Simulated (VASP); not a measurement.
# CdS (F-43m) in VASP: single point with PBEsol

Aim: the single point of CdS with PBEsol.

All numbers are computed with VASP 6.6.1; they aren't measurements. Logs are shortened: lines on timing, memory, paths and dates and some standing lists are left out, and cuts for length are marked.

**1. The cell of the first run**

Symmetry: F-43m, No. 216, cubic system. Conventional cell: a = 5.825 Å, b = 5.825 Å, c = 5.825 Å, α = 90.00°, β = 90.00°, γ = 90.00°. Cd (site symmetry -43m) has 4 S at 2.52 Å within 3.3 Å. Within 3.3 Å of S (site symmetry -43m) lie 4 Cd at 2.52 Å.

**2. Single point, PBEsol**

File INCAR:

```
PREC     = Accurate       # precision mode
ENCUT    = 520            # plane-wave cutoff, eV
EDIFF    = 1E-6           # SCF threshold, eV
ISMEAR   = 0              # smearing method
SIGMA    = 0.01           # smearing width, eV
LREAL    = False          # projectors in reciprocal space
LASPH    = True           # aspherical terms in the spheres
NELM     = 100            # most SCF steps
ALGO     = Normal         # electronic algorithm
ISIF     = 2              # what is computed and relaxed
LWAVE    = False          # write WAVECAR
LCHARG   = False          # write CHGCAR
GGA      = PS             # functional
NBANDS   = 16             # bands
```

File KPOINTS:

```
regular mesh
0
Gamma
  7 7 7
```

File POSCAR:

```
CdS
1.0
    0.0000000000      2.9125333631      2.9125333631
    2.9125333631      0.0000000000      2.9125333631
    2.9125333631      2.9125333631      0.0000000000
Cd S
1 1
Direct
    0.0000000000      0.0000000000      0.0000000000
    0.2500000000      0.2500000000      0.2500000000
```

Potentials or basis: VASP PAW PBE potentials, release 64 (Cd, S).

Run with:

```
> cat potpaw_PBE.64/Cd/POTCAR potpaw_PBE.64/S/POTCAR > POTCAR
> mpirun -np 1 vasp_std > vasp.out
```

OUTCAR:

```text
PREC = Accurate
   ENCUT = 520
   EDIFF = 1E-6
   ISMEAR = 0
   LREAL = False
   LASPH = True
   NELM = 100
   ISIF = 2
   GGA = PS

 ion  position               nearest neighbor table
   1  0.000  0.000  0.000-   2 2.52   2 2.52   2 2.52   2 2.52
   2  0.250  0.250  0.250-   1 2.52   1 2.52   1 2.52   1 2.52

  LATTYP: Found a face centered cubic cell.
 ALAT       =     5.8250667262

  Lattice vectors:

 A1 = (   0.0000000000,   2.9125333631,   2.9125333631)
 A2 = (   2.9125333631,   0.0000000000,   2.9125333631)
 A3 = (   2.9125333631,   2.9125333631,   0.0000000000)

Analysis of symmetry for initial positions (statically):
=====================================================================
 Subroutine PRICEL returns:
 Original cell was already a primitive cell.

 Routine SETGRP: Setting up the symmetry group for a
 face centered cubic supercell.

 Subroutine GETGRP returns: Found 24 space group operations
 (whereof 24 operations were pure point group operations)
 out of a pool of 48 trial point group operations.

The static configuration has the point symmetry T_d .

Analysis of symmetry for dynamics (positions and initial velocities):
=====================================================================
 Subroutine PRICEL returns:
 Original cell was already a primitive cell.

 Routine SETGRP: Setting up the symmetry group for a
 face centered cubic supercell.

 Subroutine GETGRP returns: Found 24 space group operations
 (whereof 24 operations were pure point group operations)
 out of a pool of 48 trial point group operations.

The dynamic configuration has the point symmetry T_d .

 Subroutine INISYM returns: Found 24 space group operations
 (whereof 24 operations are pure point group operations),
 and found     1 'primitive' translations

----------------------------------------------------------------------------------------

                                     Primitive cell

  volume of cell :      49.4132

  direct lattice vectors                    reciprocal lattice vectors
     0.000000000  2.912533363  2.912533363    -0.171671853  0.171671853  0.171671853
     2.912533363  0.000000000  2.912533363     0.171671853 -0.171671853  0.171671853
     2.912533363  2.912533363  0.000000000     0.171671853  0.171671853 -0.171671853

  length of vectors
     4.118944183  4.118944183  4.118944183     0.297344372  0.297344372  0.297344372

  position of ions in fractional coordinates (direct lattice)
     0.000000000  0.000000000  0.000000000
     0.250000000  0.250000000  0.250000000

  ion indices of the primitive-cell ions
   primitive index   ion index
                 1           1
                 2           2

----------------------------------------------------------------------------------------

 KPOINTS: regular mesh

Automatic generation of k-mesh.
 Grid dimensions read from file:
 generate k-points for:    7    7    7

 Generating k-lattice:

  Cartesian coordinates                     Fractional coordinates (reciprocal lattice)
    -0.024524550  0.024524550  0.024524550     0.142857143  0.000000000  0.000000000
     0.024524550 -0.024524550  0.024524550     0.000000000  0.142857143  0.000000000
     0.024524550  0.024524550 -0.024524550     0.000000000  0.000000000  0.142857143

  Length of vectors
     0.042477767  0.042477767  0.042477767

  Shift w.r.t. Gamma in fractional coordinates (k-lattice)
     0.000000000  0.000000000  0.000000000

 Subroutine IBZKPT returns following result:
 ===========================================

 Found     20 irreducible k-points:

 Following reciprocal coordinates:
            Coordinates               Weight
  0.000000  0.000000  0.000000      1.000000
  0.142857  0.000000  0.000000      8.000000
  0.285714  0.000000  0.000000      8.000000
  0.428571  0.000000  0.000000      8.000000
  0.142857  0.142857  0.000000      6.000000
  0.285714  0.142857  0.000000     24.000000
[... 12 lines left out ...]
 -0.428571  0.428571  0.142857     24.000000
 -0.285714  0.428571  0.142857     24.000000
   k-points           NKPTS =     20   k-points in BZ     NKDIM =     20   number of bands    NBANDS=     16
   number of dos      NEDOS =    301   number of ions     NIONS =      2
   total plane-waves  NPLWV =  32768
   dimension x,y,z NGX =    32 NGY =   32 NGZ =   32
   dimension x,y,z NGXF=    64 NGYF=   64 NGZF=   64
   ions per type =               1   1
   NGX,Y,Z   is equivalent  to a cutoff of  12.92, 12.92, 12.92 a.u.
   NGXF,Y,Z  is equivalent  to a cutoff of  25.83, 25.83, 25.83 a.u.
 SYSTEM =  unknown system
   PREC   = accura    normal or accurate (medium, high low for compatibility)
   ISTART =      0    job   : 0-new  1-cont  2-samecut
   ICHARG =      2    charge: 1-file 2-atom 10-const
   ISPIN  =      1    spin polarized calculation?
   LNONCOLLINEAR =      F non collinear calculations
   LSORBIT =      F    spin-orbit coupling
   LASPH  =      T    aspherical Exc in radial PAW
   ENCUT  =  520.0 eV  38.22 Ry    6.18 a.u.   7.66  7.66  7.66*2*pi/ulx,y,z
   NELM   =    100;   NELMIN=  2; NELMDL= -5     # of ELM steps
   EDIFF  = 0.1E-05   stopping-criterion for ELM
   LREAL  =      F    real-space projection
   EDIFFG = 0.1E-04   stopping-criterion for IOM
   NSW    =      0    number of steps for IOM
   IBRION =     -1    ionic relax: 0-MD 1-quasi-New 2-CG
   NFREE  =      0    steps in history (QN), initial steepest desc. (CG)
   ISIF   =      2    stress and relaxation
   ISYM   =      2    0-nonsym 1-usesym 2-fastsym
   POTIM  = 0.5000    time-step for ionic-motion
   TEBEG  =    0.0;   TEEND  =   0.0 temperature during run
   PSTRESS=    0.0 pullay stress
   NELECT =      18.0000    total number of electrons
   NUPDOWN=      -1.0000    fix difference up-down
   EMIN   =  10.00;   EMAX   =-10.00  energy-range for DOS
   EFERMI =   0.00;   METHOD = LEGACY
   ISMEAR =     0;   SIGMA  =   0.01  broadening in eV -4-tet -1-fermi 0-gaus
   EFERMI_NEDOS =   21; number of points for ismear=-14 and -15
   IALGO  =     38    algorithm
   IMIX   =      4    mixing-type and parameters
     AMIX     =   0.40;   BMIX     =  1.00
     AMIX_MAG =   1.60;   BMIX_MAG =  1.00
  volume/ion in A,a.u.               =      24.71       166.73
  Fermi-wavevector in a.u.,A,eV,Ry     =   1.169189  2.209447 18.599207  1.367003
  Thomas-Fermi vector in A             =   2.305665
   LORBIT       =      0    0 simple, 1 ext, 2 COOP (PROOUT), +10 PAW based schemes
   GGA     = PS    functional components
   LHFCALC =     F    Hartree Fock is set to
   AEXX    =    0.0000 exact exchange contribution
   IVDW    =     0    specifies the selected vdW correction
   LEPSILON=     F    determine dielectric tensor
   LRPA    =     F    only Hartree local field effects (RPA)
 non-spin polarized calculation
 Gauss-broadening in eV      SIGMA  =   0.01
  energy-cutoff  :      520.00
  volume of cell :       49.41
 maximum number of plane-waves:      1363
   NGX = 15   NGY = 15   NGZ = 15

 number of electron      18.0000004 magnetization

 Free energy of the ion-electron system (eV)
  ---------------------------------------------------
  ext. energy  EPLUGINS =         0.00000000
  ---------------------------------------------------
  free energy    TOTEN  =        -6.81255556 eV

  energy without entropy =       -6.81255556  energy(sigma->0) =       -6.81255556

 E-fermi :   1.3149     XC(G=0):  -9.3972

 val. band max:        1.2480680399   @ k =   0.0000   0.0000   0.0000
 cond. band min:       2.2641356667   @ k =   0.0000   0.0000   0.0000
 fundamental gap:      1.0160676267
 Fermi energy:         1.3148835403

 k-point     1 :       0.0000    0.0000    0.0000
  band No.  band energies     occupation
      1     -11.1619      2.00000
      2      -6.4974      2.00000
      3      -6.4974      2.00000
      4      -6.4974      2.00000
      5      -6.0036      2.00000
      6      -6.0036      2.00000
[... 8 lines left out ...]
     15      12.6998      0.00000
     16      12.6998      0.00000

 k-point     2 :       0.1429    0.0000    0.0000
  band No.  band energies     occupation
      1     -11.0791      2.00000
      2      -6.4680      2.00000
      3      -6.4680      2.00000
      4      -6.4275      2.00000
      5      -6.0048      2.00000
      6      -6.0048      2.00000
[... 8 lines left out ...]
     15      11.9673      0.00000
     16      13.0133      0.00000

 k-point     3 :       0.2857    0.0000    0.0000
  band No.  band energies     occupation
      1     -10.8915      2.00000
      2      -6.4109      2.00000
      3      -6.4109      2.00000
      4      -6.1646      2.00000
      5      -5.9949      2.00000
      6      -5.9949      2.00000
[... 8 lines left out ...]
     15      11.9566      0.00000
     16      12.2035      0.00000

 k-point     4 :       0.4286    0.0000    0.0000
  band No.  band energies     occupation
      1     -10.7412      2.00000
      2      -6.3779      2.00000
      3      -6.3779      2.00000
      4      -5.9702      2.00000
      5      -5.9702      2.00000
      6      -5.7255      2.00000
[... 8 lines left out ...]
     15      13.2668      0.00000
     16      13.2668      0.00000
[... 248 lines left out ...]
 k-point    18 :      -0.4286    0.2857    0.1429
  band No.  band energies     occupation
      1     -10.6528      2.00000
      2      -6.3184      2.00000
      3      -6.2814      2.00000
      4      -6.0575      2.00000
      5      -5.9736      2.00000
      6      -5.5504      2.00000
[... 8 lines left out ...]
     15      13.4696      0.00000
     16      14.6276      0.00000

 k-point    19 :      -0.4286    0.4286    0.1429
  band No.  band energies     occupation
      1     -10.6061      2.00000
      2      -6.2715      2.00000
      3      -6.2262      2.00000
      4      -6.1091      2.00000
      5      -5.9481      2.00000
      6      -5.5090      2.00000
[... 8 lines left out ...]
     15      14.2072      0.00000
     16      14.5398      0.00000

 k-point    20 :      -0.2857    0.4286    0.1429
  band No.  band energies     occupation
      1     -10.5950      2.00000
      2      -6.2835      2.00000
      3      -6.2312      2.00000
      4      -6.0570      2.00000
      5      -5.9862      2.00000
      6      -5.3883      2.00000
[... 8 lines left out ...]
     15      13.4900      0.00000
     16      15.2124      0.00000

------------------------ aborting loop because EDIFF is reached ----------------------------------------

  FORCE on cell =-STRESS in cart. coord.  units (eV):
  Direction    XX          YY          ZZ          XY          YZ          ZX
  --------------------------------------------------------------------------------------
  -------------------------------------------------------------------------------------
  Total        0.1156687      0.1156687      0.1156687      0.0000000      0.0000000     -0.0000000
  in kB        3.7504540      3.7504540      3.7504540      0.0000000      0.0000000     -0.0000000
  external PRESSURE =       3.7504540 kB  Pullay stress =       0.0000000 kB

 VOLUME and BASIS-vectors are now :
 -----------------------------------------------------------------------------
  energy-cutoff  :      520.00
  volume of cell :       49.41
      direct lattice vectors                 reciprocal lattice vectors
     0.000000000  2.912533363  2.912533363    -0.171671853  0.171671853  0.171671853
     2.912533363  0.000000000  2.912533363     0.171671853 -0.171671853  0.171671853
     2.912533363  2.912533363  0.000000000     0.171671853  0.171671853 -0.171671853

 POSITION                                       TOTAL-FORCE (eV/Angst)
 -----------------------------------------------------------------------------------
      0.00000      0.00000      0.00000        -0.000000     -0.000000     -0.000000
      1.45627      1.45627      1.45627         0.000000      0.000000      0.000000
 -----------------------------------------------------------------------------------
    total drift:                               -0.000000     -0.000000     -0.000000

  FREE ENERGIE OF THE ION-ELECTRON SYSTEM (eV)
  ---------------------------------------------------
  free  energy   TOTEN  =        -6.8125555550 eV

  energy  without entropy=       -6.8125555550  energy(sigma->0) =       -6.81255556
```

Run time: 9.4 s. Hardware: 1 thread of Intel Xeon 8259CL, shared host; peak memory 0.18 GiB.

Results:

```
Free energy            : -6.8126 eV
Pressure               : 0.4 GPa
Band gap on the k mesh : 1.02 eV
```

Caveat: the PAW data sets were made with another functional, which shifts forces and pressure a little.
